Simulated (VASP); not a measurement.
# Li2Pt (e600) (P6/mmm) in VASP: notebook, part 3 of 3

VASP 6.6.1. Earlier steps stand in the parts before.

**4. Single point, PBEsol**

This run uses another cell than the first one, of 13.46 Å³/atom, 1.019 times its volume.

INCAR reads:

```
PREC = Accurate
ENCUT = 520
EDIFF = 1E-7
ISMEAR = 0
SIGMA = 0.1
LREAL = False
LASPH = True
NELM = 100
ALGO = Normal
ISIF = 2
LWAVE = False
LCHARG = False
GGA = PS
NBANDS = 15
```

KPOINTS reads:

```
Automatic mesh
0
Gamma
  6 6 6
```

POSCAR reads:

```
Li2Pt
1.0
    4.1860000000      0.0000000000      0.0000000000
   -2.0930000000      3.6251823402      0.0000000000
    0.0000000000      0.0000000000      2.6610000000
Li Pt
2 1
Direct
    0.3333333333      0.6666666667      0.5000000000
    0.6666666667      0.3333333333      0.5000000000
    0.0000000000      0.0000000000      0.0000000000
```

Potentials or basis: VASP PAW PBE potentials, release 64 (Li_sv, Pt).

Started as:

```console
$ cat potpaw_PBE.64/Li_sv/POTCAR potpaw_PBE.64/Pt/POTCAR > POTCAR
$ mpirun -np 1 vasp_std > vasp.out
```

OUTCAR:

```text
PREC = Accurate
   ENCUT = 520
   EDIFF = 1E-7
   ISMEAR = 0
   LREAL = False
   LASPH = True
   NELM = 100
   ISIF = 2
   GGA = PS

 ion  position               nearest neighbor table
   1  0.333  0.667  0.500-   2 2.42   2 2.42   2 2.42   3 2.76   3 2.76   3 2.76   3 2.76   3 2.76
                             3 2.76
   2  0.667  0.333  0.500-   1 2.42   1 2.42   1 2.42   3 2.76   3 2.76   3 2.76   3 2.76   3 2.76
                             3 2.76
   3  0.000  0.000  0.000-   1 2.76   2 2.76   1 2.76   2 2.76   1 2.76   1 2.76   2 2.76   2 2.76
                             2 2.76   2 2.76   1 2.76   1 2.76

  LATTYP: Found a hexagonal cell.
 ALAT       =     4.1860000000
 C/A-ratio  =     0.6356903966

  Lattice vectors:

 A1 = (   4.1860000000,   0.0000000000,   0.0000000000)
 A2 = (  -2.0930000000,   3.6251823402,   0.0000000000)
 A3 = (   0.0000000000,   0.0000000000,   2.6610000000)

Analysis of symmetry for initial positions (statically):
=====================================================================
 Subroutine PRICEL returns:
 Original cell was already a primitive cell.

 Routine SETGRP: Setting up the symmetry group for a
 hexagonal supercell.

 Subroutine GETGRP returns: Found 24 space group operations
 (whereof 24 operations were pure point group operations)
 out of a pool of 24 trial point group operations.

The static configuration has the point symmetry D_6h.

Analysis of symmetry for dynamics (positions and initial velocities):
=====================================================================
 Subroutine PRICEL returns:
 Original cell was already a primitive cell.

 Routine SETGRP: Setting up the symmetry group for a
 hexagonal supercell.

 Subroutine GETGRP returns: Found 24 space group operations
 (whereof 24 operations were pure point group operations)
 out of a pool of 24 trial point group operations.

The dynamic configuration has the point symmetry D_6h.

 Subroutine INISYM returns: Found 24 space group operations
 (whereof 24 operations are pure point group operations),
 and found     1 'primitive' translations

----------------------------------------------------------------------------------------

                                     Primitive cell

  volume of cell :      40.3807

  direct lattice vectors                    reciprocal lattice vectors
     4.186000000  0.000000000  0.000000000     0.238891543  0.137924097  0.000000000
    -2.093000000  3.625182340  0.000000000     0.000000000  0.275848194  0.000000000
     0.000000000  0.000000000  2.661000000     0.000000000  0.000000000  0.375798572

  length of vectors
     4.186000000  4.186000000  2.661000000     0.275848194  0.275848194  0.375798572

  position of ions in fractional coordinates (direct lattice)
     0.333333333  0.666666667  0.500000000
     0.666666667  0.333333333  0.500000000
     0.000000000  0.000000000  0.000000000

  ion indices of the primitive-cell ions
   primitive index   ion index
                 1           1
                 2           2
                 3           3

----------------------------------------------------------------------------------------

 KPOINTS: Automatic mesh
[... 30 lines left out ...]
  0.333333  0.166667  0.000000     12.000000
[... 16 lines left out ...]
  0.166667  0.000000  0.500000      6.000000
  0.333333  0.000000  0.500000      6.000000
 [... further k-points ...]
   k-points           NKPTS =     28   k-points in BZ     NKDIM =     28   number of bands    NBANDS=     15
   number of dos      NEDOS =    301   number of ions     NIONS =      3
   total plane-waves  NPLWV =  20480
   dimension x,y,z NGX =    32 NGY =   32 NGZ =   20
   dimension x,y,z NGXF=    64 NGYF=   64 NGZF=   40
   ions per type =               2   1
   NGX,Y,Z   is equivalent  to a cutoff of  12.71, 12.71, 12.49 a.u.
   NGXF,Y,Z  is equivalent  to a cutoff of  25.42, 25.42, 24.99 a.u.
 SYSTEM =  unknown system
   PREC   = accura    normal or accurate (medium, high low for compatibility)
   ISTART =      0    job   : 0-new  1-cont  2-samecut
   ICHARG =      2    charge: 1-file 2-atom 10-const
   ISPIN  =      1    spin polarized calculation?
   LNONCOLLINEAR =      F non collinear calculations
   LSORBIT =      F    spin-orbit coupling
   LASPH  =      T    aspherical Exc in radial PAW
   ENCUT  =  520.0 eV  38.22 Ry    6.18 a.u.   7.78  7.78  4.95*2*pi/ulx,y,z
   NELM   =    100;   NELMIN=  2; NELMDL= -5     # of ELM steps
   EDIFF  = 0.1E-06   stopping-criterion for ELM
   LREAL  =      F    real-space projection
   EDIFFG = 0.1E-05   stopping-criterion for IOM
   NSW    =      0    number of steps for IOM
   IBRION =     -1    ionic relax: 0-MD 1-quasi-New 2-CG
   NFREE  =      0    steps in history (QN), initial steepest desc. (CG)
   ISIF   =      2    stress and relaxation
   ISYM   =      2    0-nonsym 1-usesym 2-fastsym
   POTIM  = 0.5000    time-step for ionic-motion
   TEBEG  =    0.0;   TEEND  =   0.0 temperature during run
   PSTRESS=    0.0 pullay stress
   NELECT =      16.0000    total number of electrons
   NUPDOWN=      -1.0000    fix difference up-down
   EMIN   =  10.00;   EMAX   =-10.00  energy-range for DOS
   EFERMI =   0.00;   METHOD = LEGACY
   ISMEAR =     0;   SIGMA  =   0.10  broadening in eV -4-tet -1-fermi 0-gaus
   EFERMI_NEDOS =   21; number of points for ismear=-14 and -15
   IALGO  =     38    algorithm
   IMIX   =      4    mixing-type and parameters
     AMIX     =   0.40;   BMIX     =  1.00
     AMIX_MAG =   1.60;   BMIX_MAG =  1.00
  volume/ion in A,a.u.               =      13.46        90.83
  Fermi-wavevector in a.u.,A,eV,Ry     =   1.202422  2.272248 19.671551  1.445818
  Thomas-Fermi vector in A             =   2.338204
   LORBIT       =      0    0 simple, 1 ext, 2 COOP (PROOUT), +10 PAW based schemes
   GGA     = PS    functional components
   LHFCALC =     F    Hartree Fock is set to
   AEXX    =    0.0000 exact exchange contribution
   IVDW    =     0    specifies the selected vdW correction
   LEPSILON=     F    determine dielectric tensor
   LRPA    =     F    only Hartree local field effects (RPA)
 non-spin polarized calculation
 Gauss-broadening in eV      SIGMA  =   0.10
  energy-cutoff  :      520.00
  volume of cell :       40.38
 maximum number of plane-waves:      1102
 NGX is ok and might be reduce to    32
   NGX = 15   NGY = 15   NGZ =  9

 number of electron      15.9999993 magnetization

 Free energy of the ion-electron system (eV)
  ---------------------------------------------------
  ext. energy  EPLUGINS =         0.00000000
  ---------------------------------------------------
  free energy    TOTEN  =       -12.41824016 eV

  energy without entropy =      -12.41365478  energy(sigma->0) =      -12.41594747

 E-fermi :   5.1827     XC(G=0): -10.2957

 val. band max:        4.8484165670   @ k =   0.3333   0.0000   0.0000
 cond. band min:       5.2408041395   @ k =   0.3333   0.1667   0.1667
 fundamental gap:      0.3923875726
 Fermi energy:         5.1827014894

 k-point     1 :       0.0000    0.0000    0.0000
  band No.  band energies     occupation
      1     -39.9838      2.00000
      2     -39.8711      2.00000
      3      -1.5640      2.00000
      4       0.7345      2.00000
      5       1.7985      2.00000
      6       1.7985      2.00000
      7       4.4900      2.00000
      8       4.4900      2.00000
      9       8.9178      0.00000
     10       8.9178      0.00000
     11      11.4902      0.00000
     12      11.4902      0.00000
     13      14.1641      0.00000
     14      15.1453      0.00000
[... 401 lines left out ...]
      2     -39.8669      2.00000
      3       1.0612      2.00000
      4       1.1889      2.00000
      5       2.1468      2.00000
      6       3.0306      2.00000
      7       3.3173      2.00000
      8       6.0320      0.00000
      9       6.8572      0.00000
     10      10.0003      0.00000
     11      12.4569      0.00000
     12      12.5668      0.00000
     13      12.8833      0.00000
     14      13.5361      0.00000
     15      15.6982      0.00000

 [... further k-points ...]
[... 5 lines left out ...]
  --------------------------------------------------------------------------------------
  -------------------------------------------------------------------------------------
  Total       -0.3846370     -0.3846370     -0.5381837      0.0000000     -0.0000000      0.0000000
  in kB      -15.2611637    -15.2611637    -21.3534066      0.0000000     -0.0000000      0.0000000
  external PRESSURE =     -17.2919113 kB  Pullay stress =       0.0000000 kB

 VOLUME and BASIS-vectors are now :
 -----------------------------------------------------------------------------
  energy-cutoff  :      520.00
  volume of cell :       40.38
      direct lattice vectors                 reciprocal lattice vectors
     4.186000000  0.000000000  0.000000000     0.238891543  0.137924097  0.000000000
    -2.093000000  3.625182340  0.000000000     0.000000000  0.275848194  0.000000000
     0.000000000  0.000000000  2.661000000     0.000000000  0.000000000  0.375798572

 POSITION                                       TOTAL-FORCE (eV/Angst)
 -----------------------------------------------------------------------------------
     -0.00000      2.41679      1.33050        -0.000000     -0.000000      0.000000
      2.09300      1.20839      1.33050         0.000000      0.000000      0.000000
      0.00000      0.00000      0.00000        -0.000000      0.000000      0.000000
 -----------------------------------------------------------------------------------
    total drift:                                0.000000     -0.000000     -0.000000

  FREE ENERGIE OF THE ION-ELECTRON SYSTEM (eV)
  ---------------------------------------------------
  free  energy   TOTEN  =       -12.4182401593 eV

  energy  without entropy=      -12.4136547790  energy(sigma->0) =      -12.41594747
```

stdout:

```text
POSCAR found type information on POSCAR LiPt
 POSCAR found :  2 types and       3 ions
 scaLAPACK will be used
 -----------------------------------------------------------------------------
|                                                                             |
|                                                                             |
|     You enforced a specific xc type in the INCAR file but a different       |
|     I HOPE YOU KNOW WHAT YOU ARE DOING!                                     |
|                                                                             |
 -----------------------------------------------------------------------------

 LDA part: xc-table for (Slater+PW92), standard interpolation
 POSCAR, INCAR and KPOINTS ok, starting setup
 FFT: planning ... GRIDC
 FFT: planning ... GRID_SOFT
 FFT: planning ... GRID
 WAVECAR not read
 entering main loop
```

Run time: 7.8 s. Hardware: 1 thread of AMD EPYC 9R45 (Zen 5), shared host; peak memory 0.13 GiB.

What came out:

```
Free energy            : -12.4182 eV
Band gap on the k mesh : none (metal or under the smearing width)
```

Levels at points of the mesh, in eV from the Fermi level:
| k point | band 6 | band 7 | band 8 | band 9 | band 10 | band 11 |
| --- | --- | --- | --- | --- | --- | --- |
| (0.00, 0.00, 0.00) | -3.38 | -0.69 | -0.69 | 3.74 | 3.74 | 6.31 |
| (0.50, 0.00, 0.00) | -2.34 | -2.04 | -0.82 | -0.72 | 0.43 | 7.50 |
| (0.00, 0.00, 0.50) | -2.21 | -2.21 | 0.42 | 2.80 | 6.46 | 6.46 |
| (0.50, 0.00, 0.50) | -1.74 | -1.29 | 0.43 | 0.97 | 4.26 | 7.13 |

Caveat: the k mesh is coarse (spacing up to 0.39 Å⁻¹), so the values aren't converged; the cutoff is under 1.25 times the usual one of these potentials, so pressure, stress and relaxed cells hold a basis-set (Pulay) error; the PAW data sets were made with another functional, which shifts forces and pressure a little. The run has no spin-orbit coupling, so splittings on Pt are missing.

**5. Overview**

| task | cell | k mesh | cutoff (eV) | mesh quality | gap on the mesh (eV) |
| --- | --- | --- | --- | --- | --- |
| single point | P6/mmm, 13.2 Å³/atom | 12 × 12 × 16 | 520 | not flagged | none |
| relaxation of cell and atoms | relaxed | 12 × 12 × 16 | 600 | not flagged | none |
| single point | P6/mmm, 13.46 Å³/atom | 6 × 6 × 6 | 520 | coarse | none |

Alike in all rows: level PBEsol; potentials or basis VASP PAW PBE potentials, release 64 (Li_sv, Pt); no spin polarisation; smearing gaussian 0.1 eV.

Caveats: some runs use coarse meshes; the cutoff is under 1.25 times the usual one of these potentials, so pressure, stress and relaxed cells hold a basis-set (Pulay) error; the PAW data sets were made with another functional, which shifts forces and pressure a little.

Absolute energies hang on the potentials; compare differences alone.
